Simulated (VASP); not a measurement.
**GaCo: magnetic orders**

Wanted: the lowest of several collinear orders of GaCo. The start is a cell from a database of measured crystal structures.

Main program and level: VASP 6.6.1; SCAN, spin-polarised from a ferromagnetic start; plane waves and PAW (Ga, Co), in the first sound run; inputs show where later runs differ.

## Step 1: The structure

It takes space group Pm-3m (No. 221, cubic). The conventional cell has a = 2.878 Å, b = 2.878 Å, c = 2.878 Å, α = 90.00°, β = 90.00°, γ = 90.00°. Ga has 8 Co at 2.49 Å nearest. Co has 8 Ga at 2.49 Å nearest. Farther neighbours are not listed.

Coordinates:

```xyz
16
Lattice="5.7560 0.0000 0.0000 0.0000 5.7560 0.0000 0.0000 0.0000 5.7560" Properties=species:S:1:pos:R:3 pbc="T T T"
Ga    1.4390    1.4390    1.4390
Ga    1.4390    1.4390    4.3170
Ga    1.4390    4.3170    1.4390
Ga    1.4390    4.3170    4.3170
Ga    4.3170    1.4390    1.4390
Ga    4.3170    1.4390    4.3170
Ga    4.3170    4.3170    1.4390
Ga    4.3170    4.3170    4.3170
Co    0.0000    0.0000    0.0000
Co    0.0000    0.0000    2.8780
Co    0.0000    2.8780    0.0000
Co    0.0000    2.8780    2.8780
Co    2.8780    0.0000    0.0000
Co    2.8780    0.0000    2.8780
Co    2.8780    2.8780    0.0000
Co    2.8780    2.8780    2.8780
```

## Step 2: Relax in the ferromagnetic state

All later runs share one geometry, relaxed here from a start with parallel moments.

INCAR reads:

```
SYSTEM = GaCo
PREC = Accurate
ENCUT = 350
EDIFF = 1E-05
NELM = 120
ISMEAR = 1
SIGMA = 0.05
LREAL = .FALSE.
ALGO = Normal
METAGGA = SCAN
LASPH = .TRUE.
NBANDS = 82
ISPIN = 2
MAGMOM = 0 0 0 0 0 0 0 0 2 2 2 2 2 2 2 2
LMAXMIX = 4
LORBIT = 11
LWAVE = .FALSE.
LCHARG = .FALSE.
KPAR = 2
IBRION = 2
NSW = 30
ISIF = 3
EDIFFG = -0.02
POTIM = 0.4
```

POSCAR reads:

```
GaCo
1.0
    5.7560000000      0.0000000000      0.0000000000
    0.0000000000      5.7560000000      0.0000000000
    0.0000000000      0.0000000000      5.7560000000
Ga Co
8 8
Direct
    0.2500000000      0.2500000000      0.2500000000
    0.2500000000      0.2500000000      0.7500000000
    0.2500000000      0.7500000000      0.2500000000
    0.2500000000      0.7500000000      0.7500000000
    0.7500000000      0.2500000000      0.2500000000
    0.7500000000      0.2500000000      0.7500000000
    0.7500000000      0.7500000000      0.2500000000
    0.7500000000      0.7500000000      0.7500000000
    0.0000000000      0.0000000000      0.0000000000
    0.0000000000      0.0000000000      0.5000000000
    0.0000000000      0.5000000000      0.0000000000
    0.0000000000      0.5000000000      0.5000000000
    0.5000000000      0.0000000000      0.0000000000
    0.5000000000      0.0000000000      0.5000000000
    0.5000000000      0.5000000000      0.0000000000
    0.5000000000      0.5000000000      0.5000000000
```

KPOINTS reads:

```
Automatic mesh
0
Gamma
3 3 3
0 0 0
```

PAW data sets: Ga and Co (PBE family, release 64).

Launch:

```console
$ mpirun -np 2 vasp_std
```

The program printed:

```text
[banner, memory and clock lines left out]
running    2 mpi-ranks, on    1 nodes
 distrk:  each k-point on    1 cores,    2 groups
 distr:  one band on    1 cores,    1 groups

 POSCAR found type information on POSCAR GaCo
 POSCAR found :  2 types and      16 ions
|                                                                             |
|               ----> ADVICE to this user running VASP <----                  |
|                                                                             |
|     You enforced a specific xc type in the INCAR file but a different       |
|     [... a line on the potential file left out ...]
|     I HOPE YOU KNOW WHAT YOU ARE DOING!                                     |
|                                                                             |

 LDA part: xc-table for (None), standard interpolation
 POSCAR, INCAR and KPOINTS ok, starting setup
 FFT: planning ... GRIDC
 FFT: planning ... GRID_SOFT
 FFT: planning ... GRID
 WAVECAR not read
 entering main loop
       N       E                     dE             d eps       ncg     rms          rms(c)
DAV:   1     0.429465704540E+03    0.42947E+03   -0.29774E+04  1312   0.100E+03
DAV:   2    -0.225062738176E+03   -0.65453E+03   -0.60764E+03  1312   0.272E+02
DAV:   3    -0.285566360846E+03   -0.60504E+02   -0.54205E+02  1440   0.985E+01
DAV:   4    -0.287393558168E+03   -0.18272E+01   -0.18016E+01  1488   0.182E+01
DAV:   5    -0.287450050474E+03   -0.56492E-01   -0.56460E-01  1952   0.226E+00    0.349E+01
DAV:   6    -0.293964812139E+03   -0.65148E+01   -0.15107E+02  1574   0.116E+02    0.481E+01
DAV:   7    -0.272227175102E+03    0.21738E+02   -0.45438E+01  1560   0.635E+01    0.126E+01
DAV:   8    -0.271981098105E+03    0.24608E+00   -0.42802E+00  1554   0.101E+01    0.565E+00
DAV:   9    -0.272290303436E+03   -0.30921E+00   -0.49598E-01  1574   0.298E+00    0.302E+00
DAV:  10    -0.272363931583E+03   -0.73628E-01   -0.13771E-01  1594   0.228E+00    0.103E+00
DAV:  11    -0.272410947241E+03   -0.47016E-01   -0.41192E-02  1806   0.143E+00    0.566E-01
DAV:  12    -0.272416486859E+03   -0.55396E-02   -0.13782E-02  1442   0.606E-01    0.340E-01
DAV:  13    -0.272422078255E+03   -0.55914E-02   -0.17583E-03  1830   0.318E-01    0.114E-01
DAV:  14    -0.272420848251E+03    0.12300E-02   -0.50924E-04  1614   0.168E-01    0.789E-02
DAV:  15    -0.272420937794E+03   -0.89543E-04   -0.71795E-05  1504   0.348E-02    0.263E-02
DAV:  16    -0.272421142164E+03   -0.20437E-03   -0.97152E-06  1000   0.166E-02    0.117E-02
DAV:  17    -0.272421167603E+03   -0.25440E-04   -0.29153E-06   792   0.896E-03    0.799E-03
DAV:  18    -0.272421140788E+03    0.26816E-04   -0.82832E-07   740   0.405E-03    0.296E-03
DAV:  19    -0.272421142646E+03   -0.18583E-05   -0.25545E-07   734   0.321E-03
   1 F= -.27242114E+03 E0= -.27241967E+03  d E =-.272421E+03  mag=     2.0002
 curvature:   0.00 expect dE= 0.000E+00 dE for cont linesearch  0.000E+00
 trial: gam= 0.00000 g(F)=  0.117E-58 g(S)=  0.101E+01 ort = 0.000E+00 (trialstep = 0.100E+01)
 search vector abs. value=  0.101E+01
 bond charge predicted
       N       E                     dE             d eps       ncg     rms          rms(c)
DAV:   1    -0.282383230492E+03   -0.99621E+01   -0.87818E+01  1412   0.730E+01    0.272E+01
DAV:   2    -0.286082976783E+03   -0.36997E+01   -0.76747E+01  1536   0.886E+01    0.274E+01
DAV:   3    -0.273645598871E+03    0.12437E+02   -0.40775E+01  1564   0.547E+01    0.508E+00
DAV:   4    -0.272848030524E+03    0.79757E+00   -0.23888E+00  1312   0.604E+00    0.347E+00
DAV:   5    -0.272673865473E+03    0.17417E+00   -0.24278E-01  1742   0.424E+00    0.920E-01
DAV:   6    -0.272674559006E+03   -0.69353E-03   -0.33450E-02  1338   0.118E+00    0.467E-01
DAV:   7    -0.272671586616E+03    0.29724E-02   -0.27355E-03  1410   0.252E-01    0.203E-01
DAV:   8    -0.272673919607E+03   -0.23330E-02   -0.55992E-04  1458   0.972E-02    0.994E-02
DAV:   9    -0.272673069132E+03    0.85047E-03   -0.35039E-05  1424   0.402E-02    0.293E-02
DAV:  10    -0.272673183820E+03   -0.11469E-03   -0.15320E-05   928   0.212E-02    0.859E-03
DAV:  11    -0.272673200869E+03   -0.17049E-04   -0.36250E-06   686   0.101E-02    0.594E-03
DAV:  12    -0.272673260491E+03   -0.59622E-04   -0.14505E-06   668   0.881E-03    0.192E-03
DAV:  13    -0.272673271967E+03   -0.11475E-04   -0.62710E-07   668   0.389E-03    0.677E-04
DAV:  14    -0.272673271196E+03    0.77115E-06   -0.14002E-07   668   0.168E-03
   2 F= -.27267327E+03 E0= -.27267149E+03  d E =-.252129E+00  mag=     2.0000
[...]
3 F= -.27278371E+03 E0= -.27278200E+03  d E =-.362565E+00  mag=     2.0000
 curvature:  -0.28 expect dE=-0.102E-02 dE for cont linesearch -0.102E-02
 ZBRENT: interpolating
 opt :   0.6287  next Energy=  -272.784833 (dE=-0.364E+00)
 bond charge predicted
       N       E                     dE             d eps       ncg     rms          rms(c)
DAV:   1    -0.272798676704E+03   -0.14970E-01   -0.12606E-01  1396   0.288E+00    0.994E-01
DAV:   2    -0.272799140411E+03   -0.46371E-03   -0.11532E-01  1580   0.340E+00    0.989E-01
DAV:   3    -0.272783088019E+03    0.16052E-01   -0.40903E-02  1572   0.203E+00    0.161E-01
DAV:   4    -0.272782419024E+03    0.66899E-03   -0.23167E-03  1320   0.185E-01    0.896E-02
DAV:   5    -0.272782620054E+03   -0.20103E-03   -0.21109E-04  1542   0.980E-02    0.193E-02
DAV:   6    -0.272782597188E+03    0.22867E-04   -0.14153E-05   880   0.202E-02    0.114E-02
DAV:   7    -0.272782770301E+03   -0.17311E-03   -0.69433E-06   784   0.123E-02    0.600E-03
DAV:   8    -0.272782700024E+03    0.70278E-04   -0.11525E-06   662   0.598E-03    0.195E-03
DAV:   9    -0.272782685477E+03    0.14547E-04   -0.29664E-07   662   0.346E-03    0.649E-04
DAV:  10    -0.272782688331E+03   -0.28539E-05   -0.58524E-08   662   0.151E-03
   4 F= -.27278269E+03 E0= -.27278100E+03  d E =-.361546E+00  mag=     2.0000
 curvature:  -0.31 expect dE=-0.204E-04 dE for cont linesearch -0.204E-04
 trial: gam=-0.00794 g(F)=  0.668E-59 g(S)=  0.649E-04 ort = 0.810E-02 (trialstep = 0.926E+00)
 search vector abs. value=  0.426E-08
 reached required accuracy - stopping structural energy minimisation
```

It took 6.9 min on 2 MPI ranks of AMD EPYC 9R45, shared host; peak memory 0.52 GiB.

Lines that name or quote the potential files are left out of all logs, and their timing lines are given in words.

Parts of OUTCAR (step 2):

```text
ion  position               nearest neighbor table
   1  0.250  0.250  0.250-   9 2.49  10 2.49  11 2.49  12 2.49  13 2.49  14 2.49  15 2.49  16 2.49
                             5 2.88   2 2.88   3 2.88   2 2.88   3 2.88   5 2.88
   2  0.250  0.250  0.750-   9 2.49  10 2.49  11 2.49  12 2.49  13 2.49  14 2.49  15 2.49  16 2.49
                             6 2.88   1 2.88   4 2.88   1 2.88   4 2.88   6 2.88
   3  0.250  0.750  0.250-   9 2.49  10 2.49  11 2.49  12 2.49  13 2.49  14 2.49  15 2.49  16 2.49
                             7 2.88   1 2.88   4 2.88   4 2.88   1 2.88   7 2.88
   4  0.250  0.750  0.750-   9 2.49  10 2.49  11 2.49  12 2.49  13 2.49  14 2.49  15 2.49  16 2.49
                             8 2.88   2 2.88   3 2.88   3 2.88   2 2.88   8 2.88
   5  0.750  0.250  0.250-   9 2.49  10 2.49  11 2.49  12 2.49  13 2.49  14 2.49  15 2.49  16 2.49
                             7 2.88   1 2.88   6 2.88   6 2.88   7 2.88   1 2.88
   6  0.750  0.250  0.750-   9 2.49  10 2.49  11 2.49  12 2.49  13 2.49  14 2.49  15 2.49  16 2.49
                             8 2.88   2 2.88   5 2.88   5 2.88   8 2.88   2 2.88
   7  0.750  0.750  0.250-   9 2.49  10 2.49  11 2.49  12 2.49  13 2.49  14 2.49  15 2.49  16 2.49
                             8 2.88   3 2.88   5 2.88   8 2.88   5 2.88   3 2.88
   8  0.750  0.750  0.750-   9 2.49  10 2.49  11 2.49  12 2.49  13 2.49  14 2.49  15 2.49  16 2.49
                             7 2.88   4 2.88   6 2.88   7 2.88   6 2.88   4 2.88
   9  0.000  0.000  0.000-   1 2.49   2 2.49   3 2.49   4 2.49   5 2.49   6 2.49   7 2.49   8 2.49
                            10 2.88  11 2.88  13 2.88  10 2.88  11 2.88  13 2.88
  10  0.000  0.000  0.500-   1 2.49   2 2.49   3 2.49   4 2.49   5 2.49   6 2.49   7 2.49   8 2.49
                             9 2.88  12 2.88  14 2.88   9 2.88  12 2.88  14 2.88
  11  0.000  0.500  0.000-   1 2.49   2 2.49   3 2.49   4 2.49   5 2.49   6 2.49   7 2.49   8 2.49
                             9 2.88  12 2.88  15 2.88  12 2.88   9 2.88  15 2.88
  12  0.000  0.500  0.500-   1 2.49   2 2.49   3 2.49   4 2.49   5 2.49   6 2.49   7 2.49   8 2.49
                            10 2.88  11 2.88  16 2.88  11 2.88  10 2.88  16 2.88
  13  0.500  0.000  0.000-   1 2.49   2 2.49   3 2.49   4 2.49   5 2.49   6 2.49   7 2.49   8 2.49
                             9 2.88  14 2.88  15 2.88  14 2.88  15 2.88   9 2.88
  14  0.500  0.000  0.500-   1 2.49   2 2.49   3 2.49   4 2.49   5 2.49   6 2.49   7 2.49   8 2.49
                            10 2.88  13 2.88  16 2.88  13 2.88  16 2.88  10 2.88
  15  0.500  0.500  0.000-   1 2.49   2 2.49   3 2.49   4 2.49   5 2.49   6 2.49   7 2.49   8 2.49
                            11 2.88  13 2.88  16 2.88  16 2.88  13 2.88  11 2.88
  16  0.500  0.500  0.500-   1 2.49   2 2.49   3 2.49   4 2.49   5 2.49   6 2.49   7 2.49   8 2.49
                            12 2.88  14 2.88  15 2.88  15 2.88  14 2.88  12 2.88

  LATTYP: Found a simple cubic cell.
 ALAT       =     5.7560000000

 Subroutine GETGRP returns: Found 48 space group operations
 (whereof 48 operations were pure point group operations)

The static configuration has the point symmetry O_h .

 Found      4 irreducible k-points:

   k-points           NKPTS =      4   k-points in BZ     NKDIM =      4   number of bands    NBANDS=     82

   dimension x,y,z NGX =    36 NGY =   36 NGZ =   36
   dimension x,y,z NGXF=    72 NGYF=   72 NGZF=   72

   ENCUT  =  350.0 eV  25.72 Ry    5.07 a.u.   8.78  8.78  8.78*2*pi/ulx,y,z

   NELECT =      96.0000    total number of electrons

 k-points in reciprocal lattice and weights: Automatic mesh
   0.00000000  0.00000000  0.00000000       0.037
   0.33333333  0.00000000  0.00000000       0.222
   0.33333333  0.33333333  0.00000000       0.444
   0.33333333  0.33333333  0.33333333       0.296

 average (electrostatic) potential at core
       1 -12.7217       2 -12.7217       3 -12.7217       4 -12.7217       5 -12.7217
       6 -12.7217       7 -12.7217       8 -12.7217       9 -85.2865      10 -85.2865
      11 -85.2865      12 -85.2865      13 -85.2865      14 -85.2865      15 -85.2865
      16 -85.2865

 E-fermi :   7.7510

 spin component 1
 k-point     1 :       0.0000    0.0000    0.0000
  band No.  band energies     occupation
    ...
     49       7.3207      1.00000
     50       7.3213      1.00000
     51       7.7155      0.96321
     52       7.7160      0.96016
     53       7.7160      0.96004
     54       9.5645      0.00000
     55      10.5334      0.00000
     56      10.5335      0.00000
     57      10.5335      0.00000
     58      11.3699      0.00000
    ...

 k-point     2 :       0.3333    0.0000    0.0000
  band No.  band energies     occupation
    ...
     48       7.3123      1.00000
     49       7.5332      1.00000
     50       7.5336      1.00000
     51       7.6918      1.03519
     52       7.6922      1.03505
     53       8.0734     -0.00000
     54       9.4540      0.00000
     55       9.4540      0.00000
     56      10.0390      0.00000
     57      10.4340      0.00000
    ...

 k-point     3 :       0.3333    0.3333    0.0000
  band No.  band energies     occupation
    ...
     43       6.7453      1.00000
     44       6.7454      1.00000
     45       6.7614      1.00000
     46       7.0001      1.00000
     47       7.0001      1.00000
     48       7.7534      0.46007
     49       7.7722      0.17395
     50       7.7722      0.17391
     51       8.1601     -0.00000
     52       8.3074     -0.00000
    ...

 k-point     4 :       0.3333    0.3333    0.3333
  band No.  band energies     occupation
    ...
     45       6.4958      1.00000
     46       6.4960      1.00000
     47       6.4960      1.00000
     48       6.7075      1.00000
     49       8.7229     -0.00000
     50       8.7231     -0.00000
     51       8.7232     -0.00000
     52       8.9415      0.00000
     53       8.9415      0.00000
     54       8.9417      0.00000
    ...

 spin component 2
 k-point     1 :       0.0000    0.0000    0.0000
  band No.  band energies     occupation
    ...
     41       7.0296      1.00000
     42       7.0301      1.00000
     43       7.0376      1.00000
     44       7.0377      1.00000
     45       7.0381      1.00000
     46       8.3276     -0.00000
     47       8.3290     -0.00000
     48       8.3301     -0.00000
     49       8.3713     -0.00000
     50       8.3743     -0.00000
    ...

 k-point     2 :       0.3333    0.0000    0.0000
  band No.  band energies     occupation
    ...
     42       7.0319      1.00000
     43       7.0358      1.00000
     44       7.3813      1.00000
     45       7.3816      1.00000
     46       7.4456      1.00000
     47       8.3386     -0.00000
     48       8.3607     -0.00000
     49       8.5090     -0.00000
     50       8.5105     -0.00000
     51       8.6472     -0.00000
    ...

  Total       -0.0947003     -0.0947003     -0.0947003     -0.0000000      0.0000000      0.0000000
  in kB       -0.8399912     -0.8399912     -0.8399912     -0.0000000      0.0000000      0.0000000
  external PRESSURE =      -0.8399912 kB  Pullay stress =       0.0000000 kB

  energy-cutoff  :      350.00
  volume of cell :      180.63
      direct lattice vectors                 reciprocal lattice vectors
     5.652784066  0.000000000  0.000000000     0.176903980  0.000000000 -0.000000000
    -0.000000000  5.652784066  0.000000000    -0.000000000  0.176903980  0.000000000
     0.000000000  0.000000000  5.652784066    -0.000000000 -0.000000000  0.176903980

 POSITION                                       TOTAL-FORCE (eV/Angst)
 -----------------------------------------------------------------------------------
      1.41320      1.41320      1.41320         0.000000      0.000000      0.000000
      1.41320      1.41320      4.23959         0.000000      0.000000      0.000000
      1.41320      4.23959      1.41320         0.000000      0.000000     -0.000000
      1.41320      4.23959      4.23959        -0.000000      0.000000     -0.000000
      4.23959      1.41320      1.41320        -0.000000      0.000000     -0.000000
      4.23959      1.41320      4.23959        -0.000000      0.000000     -0.000000
      4.23959      4.23959      1.41320        -0.000000      0.000000      0.000000
      4.23959      4.23959      4.23959        -0.000000     -0.000000     -0.000000
      0.00000      0.00000      0.00000        -0.000000     -0.000000      0.000000
      0.00000      0.00000      2.82639         0.000000      0.000000      0.000000
     -0.00000      2.82639      0.00000         0.000000      0.000000     -0.000000
      0.00000      2.82639      2.82639        -0.000000      0.000000      0.000000
      2.82639      0.00000      0.00000        -0.000000      0.000000     -0.000000
      2.82639      0.00000      2.82639         0.000000     -0.000000     -0.000000
      2.82639      2.82639      0.00000        -0.000000     -0.000000     -0.000000
      2.82639      2.82639      2.82639         0.000000     -0.000000     -0.000000
 -----------------------------------------------------------------------------------
    total drift:                                0.000000      0.000000      0.000000

  FREE ENERGIE OF THE ION-ELECTRON SYSTEM (eV)
  ---------------------------------------------------
  free  energy   TOTEN  =      -272.7826883312 eV

  energy  without entropy=     -272.7776157259  energy(sigma->0) =     -272.78099746

 reached required accuracy - stopping structural energy minimisation

 total charge
# of ion       s       p       d       tot
------------------------------------------
    1        1.073   1.481   0.278   2.831
    2        1.073   1.481   0.278   2.831
    3        1.073   1.481   0.278   2.831
    4        1.073   1.481   0.278   2.831
    5        1.073   1.481   0.278   2.831
    6        1.073   1.481   0.278   2.831
    7        1.073   1.481   0.278   2.831
    8        1.073   1.481   0.278   2.831
    9        0.419   0.519   7.509   8.447
   10        0.419   0.519   7.509   8.447
   11        0.419   0.519   7.509   8.447
   12        0.419   0.519   7.509   8.447
   13        0.419   0.519   7.509   8.447
   14        0.419   0.519   7.509   8.447
   15        0.419   0.519   7.509   8.447
   16        0.419   0.519   7.509   8.447
--------------------------------------------------
tot         11.930  16.003  62.292  90.226

 magnetization (x)
# of ion       s       p       d       tot
------------------------------------------
    1       -0.005  -0.029  -0.018  -0.053
    2       -0.005  -0.029  -0.018  -0.053
    3       -0.005  -0.029  -0.018  -0.053
    4       -0.005  -0.029  -0.018  -0.053
    5       -0.005  -0.029  -0.018  -0.053
    6       -0.005  -0.029  -0.018  -0.053
    7       -0.005  -0.029  -0.018  -0.053
    8       -0.005  -0.029  -0.018  -0.053
    9       -0.005  -0.017   0.338   0.316
   10       -0.005  -0.017   0.338   0.316
   11       -0.005  -0.017   0.338   0.316
   12       -0.005  -0.017   0.338   0.316
   13       -0.005  -0.017   0.338   0.316
   14       -0.005  -0.017   0.338   0.316
   15       -0.005  -0.017   0.338   0.316
   16       -0.005  -0.017   0.338   0.316
--------------------------------------------------
tot         -0.083  -0.369   2.559   2.107

[... 2 further parts left out ...]
```

The magnetic state follows from one typed start and may not be the lowest. The k-mesh is coarse for a metal. SCAN-type functionals tend to overstate the moments of itinerant magnets. The PAW data sets were made with PBE, which is usual practice but a small mismatch for other functionals. The data set Ga keeps the semicore shell frozen, which is cheaper and a little less accurate. The run keeps the 48 symmetry operations of its start, so it cannot find a distortion of lower symmetry.

[end of part 1 of 4]

[Lines on the potential files, build, host, timing and source positions are cut from VASP's logs without a mark.]

[Logs are printed without paths, hosts, clocks, repeated set-up lines and the standing remarks that a program may print on its own settings, such as how far it seeks lower states.]

[Hosts, paths, dates, database ids (printed as entryN), source tags and the programs' standing remarks are cut or masked in the printed files.]

[Runs that stopped without an error message from VASP are left out.]

[In band tables of VASP the shares of atoms and orbitals are scaled to a sum of 1 inside the atoms' spheres.]
